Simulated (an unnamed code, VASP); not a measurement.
# Ti32Zn5In5Ga5N32O20 (amorphous InGaZnO4 against TiN(100), 6.1 A): VASP beside the unnamed code

Aim: how closely do two programs agree when they are given the same cell, functional and k mesh? Of the first pair: The structure shown is the start of the unnamed-code relaxation below; VASP solves that cell, so the two are compared at the walk's first step.

Calculated with the unnamed code; plane waves, with VASP 6.6.1 beside it; PBE.

## 1. Set-up

The cell holds 99 atoms: 32 Ti, 32 N, 5 In, 5 Ga, 5 Zn and 20 O. Its edges and angles: a = 8.500 Å, b = 8.500 Å, c = 15.456 Å, α = 90.0°, β = 90.0°, γ = 90.0°. It derives from TiN (4 planes of rocksalt TiN(100)). A slab of 4 planes of rocksalt TiN(100) (starting lattice constant a = 4.25 A), 8.50 x 8.50 A in plane. 35 atoms (5 In, 5 Ga, 5 Zn, 20 O) packed at random between the slab and its periodic image at 5.9 g/cm^3 (a layer of 6.1 A) and pushed apart as soft spheres. Langevin MD at fixed cell with the MACE-MP-0b2 small potential (Batatia et al., arXiv:2401.00096), steps of 2 fs: 0.84 ps at 2400 K with the crystal held, 2400 to 1100 K in 2.4 ps with the crystal held, 1100 to 300 K in 1.2 ps with its inner planes held; soft walls kept the melt out of the crystal while it was held. Then all atoms and the cell's height relaxed. The structure's axis is c.

## 2. The unnamed code: relaxation, PBE

The unnamed code runs on its default PAW (the set named soft_2) files.

The two programs are compared at the cell with which this relaxation starts, whose forces are those of its first step.

input.yaml reads:

```yaml
crystal:
  lattice:
    - [8.5, 0.0, 0.0]
    - [0.0, 8.5, 0.0]
    - [0.0, 0.0, 15.45557]
  atoms:
    - { symbol: Ti, position: [0.00114, 0.00311, 0.20424] }
    - { symbol: "N", position: [0.25307, 0.00179, 0.20306] }
    - { symbol: Ti, position: [0.00688, 0.24649, 0.05402] }
    - { symbol: "N", position: [0.25079, 0.25106, 0.07135] }
    - { symbol: Ti, position: [0.2572, 0.0001, 0.06167] }
    - { symbol: "N", position: [1.0e-05, 0.00293, 0.06709] }
    - { symbol: Ti, position: [0.2514, 0.25232, 0.20477] }
    - { symbol: "N", position: [0.00312, 0.25173, 0.20306] }
    - { symbol: Ti, position: [0.0056, 0.00743, 0.48915] }
    - { symbol: "N", position: [0.25107, 0.00227, 0.47525] }
    - { symbol: Ti, position: [0.00311, 0.25305, 0.34083] }
    - { symbol: "N", position: [0.2529, 0.25197, 0.34209] }
    - { symbol: Ti, position: [0.25111, 0.00183, 0.3406] }
    - { symbol: "N", position: [0.00309, 0.00202, 0.34251] }
    - { symbol: Ti, position: [0.2534, 0.25276, 0.48479] }
    - { symbol: "N", position: [0.00243, 0.25282, 0.47434] }
    - { symbol: Ti, position: [0.00221, 0.50153, 0.203] }
    - { symbol: "N", position: [0.25258, 0.5025, 0.20367] }
    - { symbol: Ti, position: [0.99703, 0.75569, 0.04828] }
    - { symbol: "N", position: [0.25452, 0.75384, 0.07052] }
    - { symbol: Ti, position: [0.25595, 0.50543, 0.05894] }
    - { symbol: "N", position: [0.00104, 0.50236, 0.07093] }
    - { symbol: Ti, position: [0.24916, 0.7519, 0.20456] }
    - { symbol: "N", position: [0.00321, 0.75275, 0.20499] }
    - { symbol: Ti, position: [0.00456, 0.49649, 0.49382] }
    - { symbol: "N", position: [0.2516, 0.49995, 0.47577] }
    - { symbol: Ti, position: [0.00453, 0.75102, 0.34287] }
    - { symbol: "N", position: [0.25333, 0.75167, 0.34164] }
    - { symbol: Ti, position: [0.25256, 0.50182, 0.34139] }
    - { symbol: "N", position: [0.00305, 0.50216, 0.34234] }
    - { symbol: Ti, position: [0.247, 0.75039, 0.48915] }
    - { symbol: "N", position: [0.00296, 0.75184, 0.48141] }
    - { symbol: Ti, position: [0.50598, 0.00531, 0.20526] }
    - { symbol: "N", position: [0.75411, 0.00261, 0.20431] }
    - { symbol: Ti, position: [0.50222, 0.25331, 0.05904] }
    - { symbol: "N", position: [0.75486, 0.24839, 0.0686] }
    - { symbol: Ti, position: [0.75127, 0.00684, 0.04552] }
    - { symbol: "N", position: [0.50955, 0.00231, 0.06883] }
    - { symbol: Ti, position: [0.75498, 0.25086, 0.20379] }
    - { symbol: "N", position: [0.50301, 0.25278, 0.20292] }
    - { symbol: Ti, position: [0.49659, 0.00027, 0.4768] }
    - { symbol: "N", position: [0.75519, 0.00585, 0.47615] }
    - { symbol: Ti, position: [0.50286, 0.2539, 0.34072] }
    - { symbol: "N", position: [0.75268, 0.25233, 0.34264] }
    - { symbol: Ti, position: [0.75475, 0.00324, 0.34331] }
    - { symbol: "N", position: [0.50321, 0.00152, 0.34184] }
    - { symbol: Ti, position: [0.75009, 0.25473, 0.48338] }
    - { symbol: "N", position: [0.50167, 0.25169, 0.47414] }
    - { symbol: Ti, position: [0.50407, 0.49998, 0.2042] }
    - { symbol: "N", position: [0.75357, 0.50221, 0.2027] }
    - { symbol: Ti, position: [0.5082, 0.75371, 0.07617] }
    - { symbol: "N", position: [0.75337, 0.75699, 0.06591] }
    - { symbol: Ti, position: [0.75191, 0.50223, 0.05576] }
    - { symbol: "N", position: [0.50419, 0.50753, 0.06885] }
    - { symbol: Ti, position: [0.75796, 0.75374, 0.20569] }
    - { symbol: "N", position: [0.50405, 0.75276, 0.2042] }
    - { symbol: Ti, position: [0.50104, 0.50136, 0.49022] }
    - { symbol: "N", position: [0.75326, 0.50191, 0.47463] }
    - { symbol: Ti, position: [0.50327, 0.75004, 0.34123] }
    - { symbol: "N", position: [0.75433, 0.75231, 0.34223] }
    - { symbol: Ti, position: [0.75368, 0.50102, 0.34093] }
    - { symbol: "N", position: [0.50293, 0.50234, 0.34121] }
    - { symbol: Ti, position: [0.75877, 0.74823, 0.4783] }
    - { symbol: "N", position: [0.50691, 0.75112, 0.47368] }
    - { symbol: In, position: [0.91423, 0.66684, 0.70856] }
    - { symbol: In, position: [0.99761, 0.4846, 0.8691] }
    - { symbol: In, position: [0.0634, 0.25876, 0.68375] }
    - { symbol: In, position: [0.64646, 0.65515, 0.81705] }
    - { symbol: In, position: [0.26872, 0.19237, 0.86418] }
    - { symbol: Ga, position: [0.76027, 0.00966, 0.62944] }
    - { symbol: Ga, position: [0.56627, 0.95164, 0.8251] }
    - { symbol: Ga, position: [0.50665, 0.75322, 0.63863] }
    - { symbol: Ga, position: [0.25045, 0.74919, 0.89419] }
    - { symbol: Ga, position: [0.89371, 0.09536, 0.83671] }
    - { symbol: Zn, position: [0.46526, 0.19044, 0.65788] }
    - { symbol: Zn, position: [0.62233, 0.34158, 0.85334] }
    - { symbol: Zn, position: [0.70493, 0.42782, 0.68695] }
    - { symbol: Zn, position: [0.16332, 0.82883, 0.73961] }
    - { symbol: Zn, position: [0.35546, 0.58011, 0.75252] }
    - { symbol: O, position: [0.09156, 0.0737, 0.78325] }
    - { symbol: O, position: [0.26648, 0.24274, 0.60516] }
    - { symbol: O, position: [0.19343, 0.38969, 0.78243] }
    - { symbol: O, position: [0.47357, 0.26433, 0.94136] }
    - { symbol: O, position: [0.84594, 0.30117, 0.78757] }
    - { symbol: O, position: [0.29262, 0.75367, 0.60169] }
    - { symbol: O, position: [0.26785, 0.97931, 0.94172] }
    - { symbol: O, position: [0.52602, 0.98269, 0.60318] }
    - { symbol: O, position: [0.9804, 0.04425, 0.60858] }
    - { symbol: O, position: [0.01762, 0.74731, 0.93268] }
    - { symbol: O, position: [0.75916, 0.9865, 0.75163] }
    - { symbol: O, position: [0.70811, 0.23304, 0.60879] }
    - { symbol: O, position: [0.76835, 0.48931, 0.9364] }
    - { symbol: O, position: [0.47832, 0.15058, 0.7825] }
    - { symbol: O, position: [0.22794, 0.52668, 0.94231] }
    - { symbol: O, position: [0.74495, 0.02833, 0.92107] }
    - { symbol: O, position: [0.51506, 0.51028, 0.60736] }
    - { symbol: O, position: [0.02726, 0.24768, 0.93269] }
    - { symbol: O, position: [0.74736, 0.77888, 0.60288] }
    - { symbol: O, position: [0.98301, 0.46464, 0.61204] }
kpoints:
  mp_grid: { grid: [2, 2, 1] }
hamiltonian:
  xc: pbe
scf:
  occupations: { method: fermi_dirac, width: 0.1 }
output:
  forces: true
relax:
  f_tol: 0.08
  max_steps: 90
  cell: { fix: [a, b, alpha, beta, gamma] }
```

Launch:

```console
$ dft run input.yaml --threads 4 --pin off --max-ram 8192MiB --backend cpu --events-out ev --progress --plain --runs-dir out
```

Numbers of over 12 decimals in the logs are rounded to 6 here.

Log:

```text
Engine: dft, aarch64-unknown-linux-gnu
Pseudopotentials: kind: paw
Pseudopotential: Ti, paw, valence charge 12, recommended cutoff 420 eV (normal), Ti.paw
Pseudopotential: N, paw, valence charge 5, recommended cutoff 420 eV (normal), N.paw
Pseudopotential: In, paw, valence charge 13, recommended cutoff 420 eV (normal), In.paw
Pseudopotential: Ga, paw, valence charge 13, recommended cutoff 420 eV (normal), Ga.paw
Pseudopotential: Zn, paw, valence charge 12, recommended cutoff 420 eV (normal), Zn.paw
Pseudopotential: O, paw, valence charge 6, recommended cutoff 420 eV (normal), O.paw
Functional definition: PBE
  parameter kappa = 0.804
  parameter beta = 0.066725
  exchange = pbe_x(kappa = kappa, mu = beta*pi^2/3)
  correlation = pbe_c(beta = beta)
Crystal: 99 atoms, lattice volume = 1116.665 Å³
Basis set: ecut = 420 eV, 21819 PW (Γ), exchange–correlation on 120×120×216 points (8 copies of the dense FFT grid, shifted against one another)
Bands: 526, of which v1, the nominal top of the filled ones, is band 427 counted from 1 (426 counted from 0)
Symmetry: 1 space group operations
Space group: P1 (ITA 1), of the structure as read, at distance tolerance 1.0e-4 Å
k-points: 4
Non-local potential: Ti, projectors of the file, l = 0: 3, l = 1: 2, l = 2: 3, l = 3: 1
Non-local potential: N, projectors of the file, l = 0: 2, l = 1: 2, l = 2: 1
Non-local potential: In, projectors of the file, l = 0: 2, l = 1: 2, l = 2: 2, l = 3: 2
Non-local potential: Ga, projectors of the file, l = 0: 2, l = 1: 2, l = 2: 3, l = 3: 1
Non-local potential: Zn, projectors of the file, l = 0: 2, l = 1: 2, l = 2: 3, l = 3: 1
Non-local potential: O, projectors of the file, l = 0: 2, l = 1: 2, l = 2: 1
PAW form: soft (Blöchl's): semilocal exchange-correlation on the pseudo side does not see the compensation charge
PAW one-centre angular grid: Ti, 590 points (default); XC on 64 Gauss nodes
PAW one-centre angular grid: N, 110 points (default); XC on 64 Gauss nodes
PAW one-centre angular grid: In, 590 points (default); XC on 64 Gauss nodes
PAW one-centre angular grid: Ga, 590 points (default); XC on 64 Gauss nodes
PAW one-centre angular grid: Zn, 590 points (default); XC on 64 Gauss nodes
PAW one-centre angular grid: O, 110 points (default); XC on 64 Gauss nodes
Initial density: superposition of atomic densities (neutral atoms: chi_scale 0, normalization atom), corrected by the library's trained network
Initial wavefunctions: pseudopotential atomic-orbital guess
Functional: x = pbe(κ = 0.804, μ = 0.219515), c = pbe(β = 0.066725)
SCF iter   1: F=—  HF=-167232.214819 eV  |F-HF|=—  |Δ(HF+E_count)|=         —  Δρ=5.49e-3  dr2=9.17e-1  ethr=1.77e-3  ⟨swp⟩=7.0  Hψ=8504  notcnv=0
preconditioner: auto → LDOS  [metal: Δε(μ)=0.110 eV  Ē_g=10.025 eV  σ=0.100 eV  W_gap=0.26  n_scr=320 (ndim 8)  ℏωp=27.2 eV  f_vac=0.027  D(μ)=26.30/eV (n_scr^D=166)  β→1.0]
SCF iter   2: F=—  HF=-167232.170373 eV  |F-HF|=—  |Δ(HF+E_count)|=   4.44e-2  Δρ=3.65e-3  dr2=2.46e-1  ethr=1.07e-4  ⟨swp⟩=2.0  Hψ=3761  notcnv=0  defer=1
SCF iter   3: F=—  HF=-167232.128204 eV  |F-HF|=—  |Δ(HF+E_count)|=   4.22e-2  Δρ=1.40e-3  dr2=2.66e-2  ethr=2.88e-5  ⟨swp⟩=2.0  Hψ=3397  notcnv=0  defer=1
SCF iter   4: F=—  HF=-167232.122630 eV  |F-HF|=—  |Δ(HF+E_count)|=   5.57e-3  Δρ=3.45e-4  dr2=1.55e-3  ethr=3.12e-6  ⟨swp⟩=2.0  Hψ=3498  notcnv=0
SCF iter   5: F=—  HF=-167232.122442 eV  |F-HF|=—  |Δ(HF+E_count)|=   1.89e-4  Δρ=1.57e-4  dr2=3.35e-4  ethr=1.81e-7  ⟨swp⟩=2.2  Hψ=3227  notcnv=0
SCF iter   6: F=—  HF=-167232.122394 eV  |F-HF|=—  |Δ(HF+E_count)|=   4.80e-5  Δρ=6.28e-5  dr2=6.57e-5  ethr=3.92e-8  ⟨swp⟩=2.0  Hψ=2898  notcnv=0
SCF iter   7: F=—  HF=-167232.120815 eV  |F-HF|=—  |Δ(HF+E_count)|=   1.58e-3  Δρ=2.72e-5  dr2=1.05e-5  ethr=7.69e-9  ⟨swp⟩=2.0  Hψ=3833  notcnv=0
SCF iter   8: F=—  HF=-167232.120815 eV  |F-HF|=—  |Δ(HF+E_count)|=   1.11e-7  Δρ=1.01e-5  dr2=1.33e-6  ethr=1.24e-9  ⟨swp⟩=2.0  Hψ=3248  notcnv=0
SCF iter   9: F=—  HF=-167232.120815 eV  |F-HF|=—  |Δ(HF+E_count)|=   2.06e-8  Δρ=4.04e-6  dr2=2.00e-7  ethr=1.56e-10  ⟨swp⟩=2.0  Hψ=3292  notcnv=0
SCF iter  10: F=-167232.120815 eV  HF=-167232.120815 eV  |F-HF|=1.06e-8  |Δ(HF+E_count)|=   1.53e-8  Δρ=1.57e-6  dr2=2.71e-8  ethr=1.17e-11  ⟨swp⟩=4.0  Hψ=6194  notcnv=0
SCF 1 converged in 10 iterations: F = -167232.120815 eV  dr2 = 2.71e-8
  greatest PAW one-centre occupation: 0.999 electrons in one spin orbital (limit 2), on the Ti atom at site 2 (counted from 0), in its partial waves of l = 0
relax step   1: F+E_penalty+E_count = -167232.12081518 eV  Δ(F+E_penalty+E_count) = +0.000e0 eV  max|allowed force component| = 1.280e0 eV/Å  Δτ_max = 0.0000 Å  P = -2.680 GPa  Ω = 1116.665 Å³  fix = [a, b, alpha, beta, gamma]  reactions: a -4.844, b -5.055 GPa; alpha -0.099, beta -0.192, gamma +0.053 GPa/rad  (10 SCF iters, dr2 threshold 1.00e-7 eV, accepted)
[...]
-4.858185       0.156651       0.626608
        0.156651      -4.887907      -0.027754
        0.626608      -0.027754      -0.026149
  P = ⅓ Tr σ = -3.2574 GPa (-32.574 kbar)
--- Relaxed structure (15 steps of the walk, 14 accepted, 1 SCFs on fresh bases) ---
  F+E_penalty+E_count = -167234.81358284 eV   max|allowed force component| = 7.954e-2 eV/Å   (the final SCF, on the basis selected at the relaxed cell)
  cell:  # Å, volume = 1110.2129 Å³
    - [8.5, 0, 0]
    - [0, 8.5, 0]
    - [0, 0, 15.366268]
  atoms:
    - { symbol: Ti, position: [0.005784, -0.00397814, 0.204787] }
    - { symbol: N, position: [0.257624, -0.00403628, 0.200937] }
    - { symbol: Ti, position: [0.00617184, 0.240202, 0.060922] }
    - { symbol: N, position: [0.258073, 0.243311, 0.070808] }
    - { symbol: Ti, position: [0.261961, -0.00397406, 0.058802] }
    - { symbol: N, position: [0.00522931, -0.00461989, 0.066800] }
    - { symbol: Ti, position: [0.256400, 0.245746, 0.203787] }
    - { symbol: N, position: [0.00791056, 0.246599, 0.200501] }
    - { symbol: Ti, position: [0.013578, 0.00132681, 0.480560] }
    - { symbol: N, position: [0.255986, -0.00402445, 0.476449] }
    - { symbol: Ti, position: [0.00806157, 0.248908, 0.340364] }
    - { symbol: N, position: [0.256868, 0.247106, 0.343191] }
    - { symbol: Ti, position: [0.256624, -0.00521948, 0.339739] }
    - { symbol: N, position: [0.00675611, -0.00309288, 0.343624] }
    - { symbol: Ti, position: [0.259818, 0.249324, 0.487062] }
    - { symbol: N, position: [0.00761873, 0.248482, 0.476198] }
    - { symbol: Ti, position: [0.00630375, 0.496474, 0.202391] }
    - { symbol: N, position: [0.257267, 0.496307, 0.203135] }
    - { symbol: Ti, position: [1.005490, 0.749884, 0.057381] }
    - { symbol: N, position: [0.262129, 0.745413, 0.067132] }
    - { symbol: Ti, position: [0.259330, 0.495461, 0.053169] }
    - { symbol: N, position: [0.0071752, 0.495439, 0.069525] }
    - { symbol: Ti, position: [0.252203, 0.746313, 0.204684] }
    - { symbol: N, position: [0.00774352, 0.746071, 0.199900] }
    - { symbol: Ti, position: [0.00187924, 0.492727, 0.493975] }
    - { symbol: N, position: [0.254653, 0.497421, 0.478895] }
    - { symbol: Ti, position: [0.00797413, 0.744407, 0.340441] }
    - { symbol: N, position: [0.256169, 0.745747, 0.344399] }
    - { symbol: Ti, position: [0.255553, 0.497787, 0.341911] }
    - { symbol: N, position: [0.00699273, 0.496518, 0.344135] }
    - { symbol: Ti, position: [0.250079, 0.743076, 0.488189] }
    - { symbol: N, position: [0.00706489, 0.744947, 0.479728] }
    - { symbol: Ti, position: [0.509741, 0.00106163, 0.206433] }
    - { symbol: N, position: [0.757727, -0.00346563, 0.201377] }
    - { symbol: Ti, position: [0.510100, 0.246197, 0.056918] }
    - { symbol: N, position: [0.758259, 0.245318, 0.069254] }
    - { symbol: Ti, position: [0.755525, -0.00107858, 0.047473] }
    - { symbol: N, position: [0.511281, -0.00481761, 0.067877] }
    - { symbol: Ti, position: [0.758622, 0.245771, 0.205350] }
    - { symbol: N, position: [0.507169, 0.246964, 0.202006] }
    - { symbol: Ti, position: [0.499567, -0.00746559, 0.478845] }
    - { symbol: N, position: [0.758403, -0.0022636, 0.476827] }
    - { symbol: Ti, position: [0.505046, 0.248553, 0.341057] }
    - { symbol: N, position: [0.756381, 0.246079, 0.343432] }
    - { symbol: Ti, position: [0.757634, -0.00400644, 0.342304] }
    - { symbol: N, position: [0.507357, -0.00366398, 0.343502] }
    - { symbol: Ti, position: [0.751618, 0.248076, 0.479011] }
    - { symbol: N, position: [0.503902, 0.248257, 0.475540] }
    - { symbol: Ti, position: [0.508354, 0.491384, 0.205071] }
    - { symbol: N, position: [0.757701, 0.497060, 0.201987] }
    - { symbol: Ti, position: [0.510308, 0.747085, 0.074998] }
    - { symbol: N, position: [0.757079, 0.750044, 0.066122] }
    - { symbol: Ti, position: [0.756834, 0.497896, 0.055636] }
    - { symbol: N, position: [0.508186, 0.500842, 0.069880] }
    - { symbol: Ti, position: [0.762729, 0.747932, 0.205908] }
    - { symbol: N, position: [0.507725, 0.746378, 0.202320] }
    - { symbol: Ti, position: [0.508054, 0.499056, 0.491663] }
    - { symbol: N, position: [0.756720, 0.496321, 0.475694] }
    - { symbol: Ti, position: [0.505747, 0.744261, 0.340311] }
    - { symbol: N, position: [0.757600, 0.746962, 0.344382] }
    - { symbol: Ti, position: [0.757587, 0.497579, 0.341002] }
    - { symbol: N, position: [0.506335, 0.496588, 0.344247] }
    - { symbol: Ti, position: [0.762591, 0.744598, 0.481780] }
    - { symbol: N, position: [0.505483, 0.744894, 0.476584] }
    - { symbol: In, position: [0.860588, 0.721838, 0.744720] }
    - { symbol: In, position: [0.996536, 0.484168, 0.880395] }
    - { symbol: In, position: [0.058952, 0.267528, 0.677482] }
    - { symbol: In, position: [0.512212, 0.674759, 0.822994] }
    - { symbol: In, position: [0.275757, 0.229965, 0.867642] }
    - { symbol: Ga, position: [0.760777, 0.00374934, 0.628630] }
    - { symbol: Ga, position: [0.590210, 0.979618, 0.831355] }
    - { symbol: Ga, position: [0.502190, 0.747614, 0.648280] }
    - { symbol: Ga, position: [0.222663, 0.801062, 0.879105] }
    - { symbol: Ga, position: [0.902574, 0.123873, 0.841205] }
    - { symbol: Zn, position: [0.473889, 0.189581, 0.658923] }
    - { symbol: Zn, position: [0.624032, 0.377763, 0.852237] }
    - { symbol: Zn, position: [0.740713, 0.433210, 0.667817] }
    - { symbol: Zn, position: [0.123354, 0.901580, 0.695306] }
    - { symbol: Zn, position: [0.230274, 0.626846, 0.732362] }
    - { symbol: O, position: [0.102914, 0.092109, 0.779195] }
    - { symbol: O, position: [0.272431, 0.244024, 0.609039] }
    - { symbol: O, position: [0.164821, 0.420810, 0.773727] }
    - { symbol: O, position: [0.496177, 0.262910, 0.939884] }
    - { symbol: O, position: [0.834265, 0.321312, 0.786696] }
    - { symbol: O, position: [0.266719, 0.752572, 0.615339] }
    - { symbol: O, position: [0.263106, 0.996124, 0.934693] }
    - { symbol: O, position: [0.524842, 0.976302, 0.609338] }
    - { symbol: O, position: [0.990854, 0.025942, 0.612136] }
    - { symbol: O, position: [0.029668, 0.731445, 0.929895] }
    - { symbol: O, position: [0.781537, 0.985044, 0.755848] }
    - { symbol: O, position: [0.717467, 0.224904, 0.610988] }
    - { symbol: O, position: [0.767977, 0.494079, 0.937529] }
    - { symbol: O, position: [0.482586, 0.165626, 0.784452] }
    - { symbol: O, position: [0.241416, 0.472088, 0.937816] }
    - { symbol: O, position: [0.754777, 0.027414, 0.922863] }
    - { symbol: O, position: [0.539109, 0.514354, 0.612663] }
    - { symbol: O, position: [0.020885, 0.240743, 0.930539] }
    - { symbol: O, position: [0.749030, 0.772943, 0.612983] }
    - { symbol: O, position: [0.965085, 0.470447, 0.615170] }
```

Wall time 25 min (4 threads of Arm Neoverse V1, shared host); peak memory 4 GiB.

Reading the cycles: dr2 is the Hartree energy of the density residual (eV), the measure of convergence; HF is the Harris–Foulkes estimate of the energy, which meets the free energy F at convergence.

(Part 1 of 2 ends here.)

[Lines on the potential files, build, host, timing and source positions are cut from VASP's logs without a mark.]

[Logs are printed without paths, hosts, clocks, repeated set-up lines and the standing remarks that a program may print on its own settings, such as how far it seeks lower states.]

[Hosts, paths, dates, database ids (printed as entryN), source tags and the programs' standing remarks are cut or masked in the printed files.]

[VASP runs that did not converge can be left out without a line of their own.]
